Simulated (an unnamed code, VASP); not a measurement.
# BaO2 in two plane-wave programs

Aim: how closely do two programs agree when they are given the same cell, functional and k mesh? The cell is taken from a series of runs on this material, whose earlier steps may have relaxed, scaled, displaced or heated it; both programs get it as it stands.

Method: plane waves, with VASP 6.6.1 beside it; PBEsol, in the unnamed code.

## Step 1: The structure

Symmetry: I4/mmm, No. 139, tetragonal system. The conventional cell has a = 3.802 Å, b = 3.802 Å, c = 6.779 Å, α = 90.00°, β = 90.00°, γ = 90.00°. Nearest to Ba lie 10 O at 2.65 to 2.79 Å. Nearest to O lie 1 O at 1.48 Å and 5 Ba at 2.65 to 2.79 Å. Farther neighbours and most contacts between anions are not listed.

Coordinates:

```cif
data_structure
_symmetry_space_group_name_H-M 'P 1'
_symmetry_Int_Tables_number 1
_cell_length_a 4.3259
_cell_length_b 4.3259
_cell_length_c 4.3259
_cell_angle_alpha 127.869
_cell_angle_beta 127.869
_cell_angle_gamma 76.838
_cell_volume 48.98
loop_
_atom_site_label
_atom_site_type_symbol
_atom_site_fract_x
_atom_site_fract_y
_atom_site_fract_z
_atom_site_occupancy
Ba1 Ba 0.00000 0.00000 0.00000 1
O2 O 0.39070 0.39070 0.00000 1
O3 O 0.60930 0.60930 0.00000 1
```

## Step 2: unnamed code: relaxation of cell and atoms, PBEsol

The unnamed code runs on its default PAW (the set named soft_2) files.

The relaxed volume is the usual yardstick between codes: in a stiff, nearly cubic crystal its relative difference is about their pressure difference at one cell divided by the bulk modulus.

input.yaml

```yaml
crystal:
  lattice:
    - [-1.9008, 1.9008, 3.3893]
    - [1.9008, -1.9008, 3.3893]
    - [1.9008, 1.9008, -3.3893]
  atoms:
    - { symbol: Ba, position: [0.0, 0.0, 0.0] }
    - { symbol: O, position: [0.3907, 0.3907, 0.0] }
    - { symbol: O, position: [0.6093, 0.6093, 0.0] }
kpoints:
  mp_grid: { grid: [8, 8, 8] }
hamiltonian:
  xc: pbesol
scf:
  occupations: { method: gaussian, width: 0.02 }
output:
  forces: true
  stress: true
  eigenvalues: true
relax:
  adjacent_minimum: "off"
  f_tol: 0.005
  max_steps: 60
  cell: { stress_tol: 0.03 }
```

Launch:

```console
$ dft run input.yaml --threads 4 --pin off --max-ram 8192MiB --backend cpu --events-out ev --progress --plain --runs-dir out
```

Numbers of over 12 decimals in the logs are rounded to 6 here.

Output:

```text
Engine: dft, aarch64-unknown-linux-gnu
Pseudopotentials: kind: paw
Pseudopotential: Ba, paw, valence charge 10, recommended cutoff 420 eV (normal), Ba.paw
Pseudopotential: O, paw, valence charge 6, recommended cutoff 420 eV (normal), O.paw
Functional definition: PBEsol
  exchange = pbesol_x
  correlation = pbesol_c
Crystal: 3 atoms, lattice volume = 48.983 Å³
Basis set: ecut = 420 eV, 959 PW (Γ), exchange–correlation on 60×60×60 points (8 copies of the dense FFT grid, shifted against one another)
Bands: 15, of which v1, the nominal top of the filled ones, is band 11 counted from 1 (10 counted from 0)
Symmetry: 16 space group operations
Space group: I4/mmm (ITA 139), of the structure as read, at distance tolerance 3.7e-5 Å
k-points: 59 of 512
Non-local potential: Ba, projectors of the file, l = 0: 3, l = 1: 2, l = 2: 2, l = 3: 2
Non-local potential: O, projectors of the file, l = 0: 2, l = 1: 2, l = 2: 1
PAW form: soft (Blöchl's): semilocal exchange-correlation on the pseudo side does not see the compensation charge
PAW frozen core: Ba, regenerated for the run's functional, and the local potential with it (the file was generated under x = pbe(κ = 0.804, μ = 0.219515), c = pbe(β = 0.066725))
PAW frozen core: O, regenerated for the run's functional, and the local potential with it (the file was generated under x = pbe(κ = 0.804, μ = 0.219515), c = pbe(β = 0.066725))
PAW one-centre angular grid: Ba, 194 points (default); XC on 64 Gauss nodes
PAW one-centre angular grid: O, 110 points (default); XC on 64 Gauss nodes
Initial density: superposition of atomic densities (neutral atoms: chi_scale 0, normalization atom), corrected by the library's trained network
Initial wavefunctions: pseudopotential atomic-orbital guess
Functional: x = pbesol(κ = 0.804, μ = 0.123457), c = pbesol(β = 0.046)
SCF iter   1: F=—  HF=-6985.148902 eV  |F-HF|=—  |Δ(HF+E_count)|=         —  Δρ=1.44e-2  dr2=8.08e-2  ethr=1.77e-3  ⟨swp⟩=8.3  Hψ=6564  notcnv=0
preconditioner: auto → none  [insulator: Δε(μ)=1.846 eV  Ē_g=13.826 eV  σ=0.020 eV  W_gap=1.00  n_scr=14 (ndim 8)  ℏωp=23.7 eV  f_vac=0.009  D(μ)=0.00/eV (n_scr^D=0)  ε∞_Penn≈3.9]
SCF iter   2: F=—  HF=-6985.127068 eV  |F-HF|=—  |Δ(HF+E_count)|=   2.18e-2  Δρ=2.07e-3  dr2=1.51e-3  ethr=3.67e-4  ⟨swp⟩=2.6  Hψ=1930  notcnv=0
SCF iter   3: F=—  HF=-6985.127417 eV  |F-HF|=—  |Δ(HF+E_count)|=   3.49e-4  Δρ=8.38e-4  dr2=1.52e-4  ethr=6.86e-6  ⟨swp⟩=2.4  Hψ=1511  notcnv=0
SCF iter   4: F=—  HF=-6985.127556 eV  |F-HF|=—  |Δ(HF+E_count)|=   1.39e-4  Δρ=9.93e-5  dr2=3.37e-6  ethr=6.93e-7  ⟨swp⟩=2.7  Hψ=1558  notcnv=0
SCF iter   5: F=—  HF=-6985.127551 eV  |F-HF|=—  |Δ(HF+E_count)|=   4.71e-6  Δρ=1.39e-5  dr2=6.05e-8  ethr=1.53e-8  ⟨swp⟩=2.0  Hψ=1374  notcnv=0
SCF iter   6: F=-6985.127551 eV  HF=-6985.127551 eV  |F-HF|=3.29e-9  |Δ(HF+E_count)|=   7.05e-8  Δρ=3.30e-6  dr2=2.31e-9  ethr=2.75e-10  ⟨swp⟩=3.7  Hψ=4085  notcnv=0
SCF 1 converged in 6 iterations: F = -6985.127551 eV  dr2 = 2.31e-9
  greatest PAW one-centre occupation: 0.954 electrons in one spin orbital (limit 2), on the Ba atom at site 0 (counted from 0), in its partial waves of l = 0
relax step   1: F+E_penalty+E_count = -6985.12755126 eV  Δ(F+E_penalty+E_count) = +0.000e0 eV  max|allowed force component| = 2.649e-1 eV/Å  Δτ_max = 0.0000 Å  P = -1.751 GPa  Ω = 48.983 Å³  (6 SCF iters, dr2 threshold 1.00e-7 eV, accepted)
[...]
relax step   6: F+E_penalty+E_count = -6985.13607184 eV  Δ(F+E_penalty+E_count) = +3.893e-5 eV  max|allowed force component| = 4.225e-6 eV/Å  Δτ_max = 0.0002 Å  P = +0.000 GPa  Ω = 48.157 Å³  energy of the carried Pulay correction = +2.833e-3 eV  (6 SCF iters, dr2 threshold 8.97e-9 eV, accepted)
[...]
relax step   7: F+E_penalty+E_count = -6985.13325986 eV  Δ(F+E_penalty+E_count) = +2.812e-3 eV  max|allowed force component| = 4.450e-4 eV/Å  Δτ_max = 0.0000 Å  P = -0.103 GPa  Ω = 48.157 Å³  stress off target by 2.39e-1 GPa  SCF on the basis re-selected at this cell (its energy is not comparable with the rows above)  (6 SCF iters)
[...]
relax step   8: F+E_penalty+E_count = -6985.13344999 eV  Δ(F+E_penalty+E_count) = -1.901e-4 eV  max|allowed force component| = 2.085e-4 eV/Å  Δτ_max = 0.0010 Å  P = -0.002 GPa  Ω = 48.089 Å³  energy of the carried Pulay correction = +1.316e-4 eV  (6 SCF iters, dr2 threshold 1.43e-7 eV, accepted)
[...]
relax step   9: F+E_penalty+E_count = -6985.13330211 eV  Δ(F+E_penalty+E_count) = +1.479e-4 eV  max|allowed force component| = 3.494e-4 eV/Å  Δτ_max = 0.0000 Å  P = -0.003 GPa  Ω = 48.089 Å³  stress off target by 7.19e-3 GPa  SCF on the basis re-selected at this cell (its energy is not comparable with the rows above)  (6 SCF iters)
basis re-selected at this cell: Δ(F+E_penalty+E_count) = +1.479e-4 eV, ΔP = -0.001 GPa vs the last step (what re-selecting the basis moved, of the pressure what is left beyond the Pulay correction that the steps carried, after the strain that the cell walked since its last selection, with what the two solves' SCF thresholds leave and, on support functions, any second-order correction that the steps lacked; it is no m [...]
SCF converged after 6 iterations
Free energy (F): -6985.133302 eV
Harris-Foulkes:  -6985.133302 eV  (|F-HF|=1.82e-12)
Internal energy: -6985.133302 eV  (E = F + TS)
E sigma→0 (E₀):  -6985.133302 eV
Fermi energy:    9.926028 eV
--- Per-component energies (eV) ---
  E_band       = -24.348963
  E_kinetic    = 518.070927
  E_local      = -943.929428  (includes V_loc(G=0)·N_el)
  E_nonlocal   = 155.349013
  E_hartree    = 338.549797
  E_xc         = -313.779291
  E_vxc        = -324.152605  (∫ρ·V_xc dr)
  E_paw        = -5443.874498  (= ΣΔE_a)
  E_vpaw       = -106.791271  (= ΣTr[D̂ρ^β])
  E_aug_tail   = 0.004798  (compensation charges beyond the density's cutoff)
  E_ewald      = -1295.746627
  E_core_change = 0.222009  (= ΣΔE_core)
  E_smearing   = -0.000000  (= −TS)
  E_closure    = 0.000000  (closes the sum)
  Σ components = -6985.133302   (vs F -6985.133302, Δ=0.00e0)
--- Forces (eV/Å), atoms counted from 1 ---
  atom   1  Ba    -0.00000000     0.00000000     0.00000000
  atom   2  O      0.00000000    -0.00000000     0.00034940
  atom   3  O     -0.00000000     0.00000000    -0.00034940
  max |Σ_I F_I| component: 8.67e-19 eV/Å
--- Stress (GPa, compression-positive) ---
       -0.000985       0.000000       0.000000
        0.000000      -0.000985       0.000000
       -0.000000      -0.000000      -0.007193
  P = ⅓ Tr σ = -0.0031 GPa (-0.031 kbar)
--- Band table (eV; the first three rows and the last of 59) ---
  k-point 0: bands = [... 7 lower, 5.2718, 5.2718, 7.6869, 7.6869, 12.1553, 13.5792, 14.1613, 16.1860]
  k-point 1: bands = [... 7 lower, 4.6151, 5.3114, 7.4872, 8.0043, 12.8505, 14.1105, 14.3501, 15.7863]
  k-point 2: bands = [... 7 lower, 4.2293, 5.4491, 7.0502, 8.5650, 13.9913, 14.6678, 15.3243, 15.4666]
  k-point 58: bands = [... 7 lower, 5.3257, 5.3257, 8.8938, 8.8938, 10.9581, 13.3286, 14.9017, 16.9755]
--- Relaxed structure (7 steps of the walk, 6 accepted, 2 SCFs on fresh bases) ---
  F+E_penalty+E_count = -6985.13330211 eV   max|allowed force component| = 3.494e-4 eV/Å   (the final SCF, on the basis selected at the relaxed cell)
  cell:  # Å, volume = 48.0893 Å³
    - [-1.886774, 1.886774, 3.377137]
    - [1.886774, -1.886774, 3.377137]
    - [1.886774, 1.886774, -3.377137]
  atoms:
    - { symbol: Ba, position: [0, 0, 0] }
    - { symbol: O, position: [0.391239, 0.391239, 0] }
    - { symbol: O, position: [0.608761, 0.608761, 0] }
```

Run time: 6.6 s. Hardware: 4 threads of Arm Neoverse V2, shared host; peak memory 0.28 GiB.

## Step 3: VASP: relaxation of cell and atoms, PBEsol

The same cell, functional, mesh and smearing now go to VASP, with its own data sets.

Lines of VASP's logs that name or quote its potential files are left out.

INCAR

```
SYSTEM = BaO2
PREC     = Accurate       ! precision mode
ENCUT    = 600            ! plane-wave cutoff, eV
EDIFF    = 1E-7           ! SCF threshold, eV
ISMEAR   = 0              ! smearing method
SIGMA    = 0.02           ! smearing width, eV
LREAL    = .FALSE.        ! projectors in reciprocal space
LASPH    = .TRUE.         ! aspherical terms in the spheres
NELM     = 60             ! most SCF steps
ALGO     = Normal         ! electronic algorithm
ISIF     = 3              ! what is computed and relaxed
LWAVE    = .FALSE.        ! write WAVECAR
LCHARG   = .FALSE.        ! write CHGCAR
GGA      = PS             ! functional
IBRION   = 2              ! ionic algorithm
NSW      = 80             ! ionic steps
EDIFFG   = -0.005         ! ionic threshold
```

POSCAR

```
BaO2
1.0
   -1.9008000000      1.9008000000      3.3893000000
    1.9008000000     -1.9008000000      3.3893000000
    1.9008000000      1.9008000000     -3.3893000000
Ba O
1 2
Direct
    0.0000000000      0.0000000000      0.0000000000
    0.3907000000      0.3907000000      0.0000000000
    0.6093000000      0.6093000000      0.0000000000
```

KPOINTS

```
regular mesh
0
G
  8 8 8
  0 0 0
```

The projector-augmented-wave data sets are Ba_sv and O (PBE family, release 64).

Launch:

```console
$ mpirun -np 1 vasp_std > vasp.out
```

Output:

```text
[banner, memory and clock lines left out]
POSCAR found type information on POSCAR BaO
 POSCAR found :  2 types and       3 ions
|                                                                             |
|                                                                             |
|     You enforced a specific xc type in the INCAR file but a different       |
|     [... a line on the potential file left out ...]
|     I HOPE YOU KNOW WHAT YOU ARE DOING!                                     |
|                                                                             |

 LDA part: xc-table for (Slater+PW92), standard interpolation
 POSCAR, INCAR and KPOINTS ok, starting setup
 FFT: planning ... GRIDC
 FFT: planning ... GRID_SOFT
 FFT: planning ... GRID
 WAVECAR not read
 entering main loop
N       E                     dE             d eps       ncg     rms          rms(c)
DAV:   1     0.142078174033E+03    0.14208E+03   -0.12983E+04  1770   0.155E+03
DAV:   2    -0.131551662170E+02   -0.15523E+03   -0.15080E+03  2326   0.285E+02
DAV:   3    -0.196861131487E+02   -0.65309E+01   -0.65166E+01  2511   0.668E+01
DAV:   4    -0.197726177687E+02   -0.86505E-01   -0.86496E-01  2191   0.690E+00
DAV:   5    -0.197748000755E+02   -0.21823E-02   -0.21823E-02  2544   0.765E-01    0.940E+00
DAV:   6    -0.184334087636E+02    0.13414E+01   -0.55838E+00  2085   0.158E+01    0.508E+00
DAV:   7    -0.183324538822E+02    0.10095E+00   -0.21611E-01  2184   0.427E+00    0.245E+00
DAV:   8    -0.183082998153E+02    0.24154E-01   -0.68528E-02  2337   0.265E+00    0.322E-01
DAV:   9    -0.183096023629E+02   -0.13025E-02   -0.77326E-03  2232   0.703E-01    0.106E-01
DAV:  10    -0.183097322080E+02   -0.12985E-03   -0.75624E-04  2261   0.213E-01    0.339E-02
DAV:  11    -0.183098107663E+02   -0.78558E-04   -0.10117E-04  2183   0.868E-02    0.882E-03
DAV:  12    -0.183098132410E+02   -0.24747E-05   -0.85668E-06  2665   0.201E-02    0.267E-03
DAV:  13    -0.183098130528E+02    0.18820E-06   -0.11277E-06  2134   0.878E-03    0.449E-04
DAV:  14    -0.183098130346E+02    0.18158E-07   -0.38989E-08  1711   0.170E-03
   1 F= -.18309813E+02 E0= -.18309813E+02  d E =-.183098E+02
[...]
2 F= -.18310522E+02 E0= -.18310522E+02  d E =-.708683E-03
[...]
3 F= -.18310529E+02 E0= -.18310529E+02  d E =-.715974E-03
[...]
4 F= -.18310580E+02 E0= -.18310580E+02  d E =-.507894E-04
[...]
5 F= -.18310603E+02 E0= -.18310603E+02  d E =-.737479E-04
       N       E                     dE             d eps       ncg     rms          rms(c)
DAV:   1    -0.183112208502E+02   -0.61800E-03   -0.29455E-02  1770   0.146E+00    0.130E-01
DAV:   2    -0.183108084974E+02    0.41235E-03   -0.82391E-04  2477   0.221E-01    0.644E-02
DAV:   3    -0.183106642709E+02    0.14423E-03   -0.18649E-04  2176   0.106E-01    0.192E-02
DAV:   4    -0.183106528229E+02    0.11448E-04   -0.25593E-05  2407   0.397E-02    0.537E-03
DAV:   5    -0.183106530807E+02   -0.25778E-06   -0.13927E-06  2331   0.109E-02    0.125E-03
DAV:   6    -0.183106531755E+02   -0.94833E-07   -0.14449E-07  1802   0.302E-03
   6 F= -.18310653E+02 E0= -.18310653E+02  d E =-.504192E-04
[... lines that VASP prints between these steps are left out, but for these:]
 reached required accuracy - stopping structural energy minimisation
```

[end of part 1 of 2]

[Lines on the potential files, build, host, timing and source positions are cut from VASP's logs without a mark.]

[Logs are printed without paths, hosts, clocks, repeated set-up lines and the standing remarks that a program may print on its own settings, such as how far it seeks lower states.]

[Hosts, paths, dates, database ids (printed as entryN), source tags and the programs' standing remarks are cut or masked in the printed files.]

[VASP runs that did not converge can be left out without a line of their own.]
